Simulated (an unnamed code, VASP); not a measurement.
**Cu2O (Cuprite): VASP beside the unnamed code**

One calculation is typed for both programs; each brings its own data sets and cutoff. How far apart do they land?

Method: plane waves, with VASP 6.6.1 beside it; band structure at r2SCAN-EpsX with an exact-exchange share of 0.111 and band structure at B3LYP with an exact-exchange share of 0.2, in the unnamed code.

### 1. Set-up

It takes space group Pn-3m (No. 224, cubic). The conventional cell has a = 4.269 Å, b = 4.269 Å, c = 4.269 Å, α = 90.00°, β = 90.00°, γ = 90.00°. Cu has 2 O at 1.85 Å nearest. Nearest to O lie 4 Cu at 1.85 Å. Farther neighbours and most contacts between anions are not listed.

Coordinates:

```cif
data_structure
_symmetry_space_group_name_H-M 'P 1'
_symmetry_Int_Tables_number 1
_cell_length_a 4.2685
_cell_length_b 4.2685
_cell_length_c 4.2685
_cell_angle_alpha 90.000
_cell_angle_beta 90.000
_cell_angle_gamma 90.000
_cell_volume 77.77
loop_
_atom_site_label
_atom_site_type_symbol
_atom_site_fract_x
_atom_site_fract_y
_atom_site_fract_z
_atom_site_occupancy
Cu1 Cu 0.25000 0.25000 0.25000 1
Cu2 Cu 0.25000 0.75000 0.75000 1
Cu3 Cu 0.75000 0.75000 0.25000 1
Cu4 Cu 0.75000 0.25000 0.75000 1
O5 O 0.00000 0.00000 0.00000 1
O6 O 0.50000 0.50000 0.50000 1
```

### 2. VASP: band structure, r2SCAN-EpsX with an exact-exchange share of 0.111

Levels along a path test the potential and the projectors away from the mesh points.

Lines of VASP's logs that name or quote its potential files are left out.

The run reads the wave functions of an earlier VASP run, which isn't shown here.

The input, INCAR:

```
SYSTEM = Cu2O
PREC = Accurate
ENCUT = 520
EDIFF = 1E-06
NELM = 100
ISMEAR = 0
SIGMA = 0.02
LREAL = .FALSE.
ALGO = Normal
LHFCALC = .TRUE.
AEXX = 0.111
METAGGA = R2SCAN
LASPH = .TRUE.
NBANDS = 34
PRECFOCK = Fast
HFRCUT = -1
LORBIT = 11
LWAVE = .FALSE.
LCHARG = .FALSE.
KPAR = 2
```

The input, POSCAR:

```
Cu2O
1.0
    4.2685000000      0.0000000000      0.0000000000
    0.0000000000      4.2685000000      0.0000000000
    0.0000000000      0.0000000000      4.2685000000
Cu O
4 2
Direct
    0.2500000000      0.2500000000      0.2500000000
    0.2500000000      0.7500000000      0.7500000000
    0.7500000000      0.7500000000      0.2500000000
    0.7500000000      0.2500000000      0.7500000000
    0.0000000000      0.0000000000      0.0000000000
    0.5000000000      0.5000000000      0.5000000000
```

The input, KPOINTS:

```
Automatic mesh
0
Gamma
3 3 3
0 0 0
```

The input, KPOINTS_OPT:

```
Line mode
6
Line-mode
Reciprocal
  0.00000000   0.00000000   0.00000000 GAMMA
  0.00000000   0.50000000   0.00000000 X

  0.00000000   0.50000000   0.00000000 X
  0.50000000   0.50000000   0.00000000 M

  0.50000000   0.50000000   0.00000000 M
  0.00000000   0.00000000   0.00000000 GAMMA

  0.00000000   0.00000000   0.00000000 GAMMA
  0.50000000   0.50000000   0.50000000 R

  0.50000000   0.50000000   0.50000000 R
  0.00000000   0.50000000   0.00000000 X

  0.50000000   0.50000000   0.00000000 M
  0.50000000   0.50000000   0.50000000 R
```

The projector-augmented-wave data sets are Cu and O (PBE family, release 64).

Launch:

```bash
mpirun -np 8 vasp_std
```

Numbers of over 12 decimals in the logs are rounded to 6 here.

What it wrote:

```text
[banner, memory and clock lines left out]
running    8 mpi-ranks, on    1 nodes
 distrk:  each k-point on    4 cores,    2 groups
 distr:  one band on    1 cores,    4 groups

 POSCAR found type information on POSCAR CuO
 POSCAR found :  2 types and       6 ions
|                                                                             |
|           W    W    AA    RRRRR   N    N  II  N    N   GGGG   !!!           |
|           W    W   A  A   R    R  NN   N  II  NN   N  G    G  !!!           |
|           W    W  A    A  R    R  N N  N  II  N N  N  G       !!!           |
|           W WW W  AAAAAA  RRRRR   N  N N  II  N  N N  G  GGG   !            |
|           WW  WW  A    A  R   R   N   NN  II  N   NN  G    G                |
|           W    W  A    A  R    R  N    N  II  N    N   GGGG   !!!           |
|                                                                             |
|     For optimal performance we recommend to set                             |
|       NCORE = 2 up to number-of-cores-per-socket                            |
|     NCORE specifies how many cores store one orbital (NPAR=cpu/NCORE).      |
|     This setting can greatly improve the performance of VASP for DFT.       |
|     The default, NCORE=1 might be grossly inefficient on modern             |
|     multi-core architectures or massively parallel machines. Do your        |
|     Unfortunately you need to use the default for GW and RPA                |
|     calculations (for HF NCORE is supported but not extensively tested      |
|     yet).                                                                   |
|                                                                             |

|                                                                             |
|               ----> ADVICE to this user running VASP <----                  |
|                                                                             |
|     You enforced a specific xc type in the INCAR file but a different       |
|     [... a line on the potential file left out ...]
|     I HOPE YOU KNOW WHAT YOU ARE DOING!                                     |
|                                                                             |

 LDA part: xc-table for (None), standard interpolation
|                                                                             |
|           W    W    AA    RRRRR   N    N  II  N    N   GGGG   !!!           |
|           W    W   A  A   R    R  NN   N  II  NN   N  G    G  !!!           |
|           W    W  A    A  R    R  N N  N  II  N N  N  G       !!!           |
|           W WW W  AAAAAA  RRRRR   N  N N  II  N  N N  G  GGG   !            |
|           WW  WW  A    A  R   R   N   NN  II  N   NN  G    G                |
|           W    W  A    A  R    R  N    N  II  N    N   GGGG   !!!           |
|                                                                             |
|     The number of bands has been changed from the values supplied in        |
|     The orbitals not found in the WAVECAR file will be initialized with     |
|     random numbers, which is usually adequate. For correlated               |
|     calculations, however, you should redo the groundstate calculation.     |
|     I found NBANDS = 34. Now, NBANDS = 36.                                  |
|                                                                             |

 found WAVECAR, reading the header
  number of bands has changed, file:    34 present:    36
  trying to continue reading WAVECAR, but it might fail
 POSCAR, INCAR and KPOINTS ok, starting setup
 FFT: planning ... GRIDC
 FFT: planning ... GRID_SOFT
 FFT: planning ... GRID
 HFRCUT set to (new)   7.943898
 reading WAVECAR
 random initialization beyond band           34
 the WAVECAR file was read successfully
 initial charge from wavefunction
 entering main loop
       N       E                     dE             d eps       ncg     rms          rms(c)
DAV:   1    -0.580807685465E+02   -0.58081E+02   -0.25289E+00   360   0.279E+01    0.350E+00
DAV:   2    -0.578337087473E+02    0.24706E+00   -0.18337E+00   360   0.269E+01    0.865E-01
DAV:   3    -0.578539242795E+02   -0.20216E-01   -0.12673E-01   444   0.670E+00    0.342E-01
DAV:   4    -0.578569211931E+02   -0.29969E-02   -0.15631E-02   416   0.118E+00    0.281E-01
DAV:   5    -0.578567605407E+02    0.16065E-03   -0.14686E-03   400   0.907E-01    0.146E-01
DAV:   6    -0.578568105121E+02   -0.49971E-04   -0.50330E-04   432   0.293E-01    0.822E-02
DAV:   7    -0.578568342283E+02   -0.23716E-04   -0.33554E-05   400   0.692E-02    0.514E-02
DAV:   8    -0.578568447441E+02   -0.10516E-04   -0.15186E-05   408   0.348E-02    0.326E-02
DAV:   9    -0.578568474182E+02   -0.26740E-05   -0.27613E-06   268   0.187E-02    0.200E-02
DAV:  10    -0.578568477627E+02   -0.34454E-06   -0.14367E-06   216   0.126E-02
   1 F= -.57856848E+02 E0= -.57856848E+02  d E =-.285764E-14
 Start KPOINTS_OPT (optional k-point list driver)
k-point batch [1-4\36]
       N       E                     dE             ncg
DAV:   1     0.234583206189E+04    0.13454E+04      288
DAV:   2     0.265355432648E+03   -0.20805E+04      288
DAV:   3    -0.986459595914E+02   -0.36400E+03      344
DAV:   4    -0.129930081767E+03   -0.31284E+02      420
DAV:   5    -0.130571572708E+03   -0.64149E+00      424
DAV:   6    -0.130577320232E+03   -0.57475E-02      416
DAV:   7    -0.130577424669E+03   -0.10444E-03      416
DAV:   8    -0.130577428853E+03   -0.41837E-05      312
DAV:   9    -0.130577429097E+03   -0.24421E-06      296
[...]
k-point batch [33-36\36]
       N       E                     dE             ncg
DAV:   1     0.231490433433E+04   -0.56152E+04      288
DAV:   2     0.222989426043E+03   -0.20919E+04      292
DAV:   3    -0.113041966375E+03   -0.33603E+03      344
DAV:   4    -0.137908410742E+03   -0.24866E+02      364
DAV:   5    -0.138389939212E+03   -0.48153E+00      336
DAV:   6    -0.138399000615E+03   -0.90614E-02      332
DAV:   7    -0.138399290836E+03   -0.29022E-03      368
DAV:   8    -0.138399303913E+03   -0.13078E-04      288
DAV:   9    -0.138399304652E+03   -0.73898E-06      192
```

From OUTCAR (step 2):

```text
ion  position               nearest neighbor table
   1  0.250  0.250  0.250-   5 1.85   6 1.85
   2  0.250  0.750  0.750-   5 1.85   6 1.85
   3  0.750  0.750  0.250-   5 1.85   6 1.85
   4  0.750  0.250  0.750-   5 1.85   6 1.85
   5  0.000  0.000  0.000-   1 1.85   2 1.85   3 1.85   4 1.85
   6  0.500  0.500  0.500-   1 1.85   2 1.85   3 1.85   4 1.85

  LATTYP: Found a simple cubic cell.
 ALAT       =     4.2685000000

 Subroutine GETGRP returns: Found 48 space group operations
 (whereof 24 operations were pure point group operations)

The static configuration has the point symmetry T_d .
 The point group associated with its full space group is O_h .

 Found      4 irreducible k-points:

   k-points           NKPTS =      4   k-points in BZ     NKDIM =     27   number of bands    NBANDS=     36

   dimension x,y,z NGX =    32 NGY =   32 NGZ =   32
   dimension x,y,z NGXF=    64 NGYF=   64 NGZF=   64

   ENCUT  =  520.0 eV  38.22 Ry    6.18 a.u.   7.94  7.94  7.94*2*pi/ulx,y,z

   NELECT =      56.0000    total number of electrons

 k-points in reciprocal lattice and weights: Automatic mesh
   0.00000000  0.00000000  0.00000000       0.037
   0.33333333  0.00000000  0.00000000       0.222
   0.33333333  0.33333333  0.00000000       0.444
   0.33333333  0.33333333  0.33333333       0.296

  exchange ACFDT corr.  =         0.00000000  see jH, gK, PRB 81, 115126

 average (electrostatic) potential at core
       1 -67.3122       2 -67.3123       3 -67.3122       4 -67.3122       5 -72.1712
       6 -72.1712

 E-fermi :   4.0411

 k-point     1 :       0.0000    0.0000    0.0000
  band No.  band energies     occupation
    ...
     24       2.0013      2.00000
     25       2.0013      2.00000
     26       3.9375      2.00000
     27       3.9375      2.00000
     28       3.9376      2.00000
     29       5.6679      0.00000
     30       6.3262      0.00000
     31       6.3262      0.00000
     32      13.5869      0.00000
     33      13.5870      0.00000
    ...

 k-point     2 :       0.3333    0.0000    0.0000
  band No.  band energies     occupation
    ...
     24       2.0590      2.00000
     25       2.2161      2.00000
     26       2.2161      2.00000
     27       3.7038      2.00000
     28       3.7038      2.00000
     29       6.6029      0.00000
     30       7.8538      0.00000
     31       7.9067      0.00000
     32      11.2814      0.00000
     33      13.1366      0.00000
    ...

 k-point     3 :       0.3333    0.3333    0.0000
  band No.  band energies     occupation
    ...
     24       2.2373      2.00000
     25       2.3075      2.00000
     26       2.3462      2.00000
     27       3.2553      2.00000
     28       3.5079      2.00000
     29       7.0329      0.00000
     30       7.5844      0.00000
     31       8.8066      0.00000
     32       9.6526      0.00000
     33      12.0505      0.00000
    ...

  energy-cutoff  :      520.00
  volume of cell :       77.77
      direct lattice vectors                 reciprocal lattice vectors
     4.268500000  0.000000000  0.000000000     0.234274335  0.000000000  0.000000000
     0.000000000  4.268500000  0.000000000     0.000000000  0.234274335  0.000000000
     0.000000000  0.000000000  4.268500000     0.000000000  0.000000000  0.234274335

 POSITION                                       TOTAL-FORCE (eV/Angst)
 -----------------------------------------------------------------------------------
      1.06713      1.06713      1.06713         0.000000      0.000000     -0.000000
      1.06713      3.20138      3.20138        -0.000000     -0.000000     -0.000000
      3.20138      3.20138      1.06713        -0.000000      0.000000      0.000000
      3.20138      1.06713      3.20138         0.000000     -0.000000     -0.000000
      0.00000      0.00000      0.00000         0.000000      0.000000      0.000000
      2.13425      2.13425      2.13425         0.000000     -0.000000      0.000000
 -----------------------------------------------------------------------------------
    total drift:                               -0.000001      0.000175      0.000037

  FREE ENERGIE OF THE ION-ELECTRON SYSTEM (eV)
  ---------------------------------------------------
  free  energy   TOTEN  =       -57.8568477627 eV

  energy  without entropy=      -57.8568477627  energy(sigma->0) =      -57.85684776

 total charge
# of ion       s       p       d       tot
------------------------------------------
    1        0.427   0.324   9.285  10.036
    2        0.427   0.324   9.285  10.036
    3        0.427   0.324   9.285  10.036
    4        0.427   0.324   9.285  10.036
    5        1.549   3.522   0.000   5.071
    6        1.549   3.522   0.000   5.071
--------------------------------------------------
tot          4.807   8.340  37.139  50.287

[... 1 further part left out ...]
```

This run has no spin polarisation, so a moment on Cu, if there is one, isn't seen. The k-mesh is coarse for unscreened exact exchange, which converges slowly with it.

(Part 1 of 3 ends here.)

[Lines on the potential files, build, host, timing and source positions are cut from VASP's logs without a mark.]

[Logs are printed without paths, hosts, clocks, repeated set-up lines and the standing remarks that a program may print on its own settings, such as how far it seeks lower states.]

[Hosts, paths, dates, database ids (printed as entryN), source tags and the programs' standing remarks are cut or masked in the printed files.]
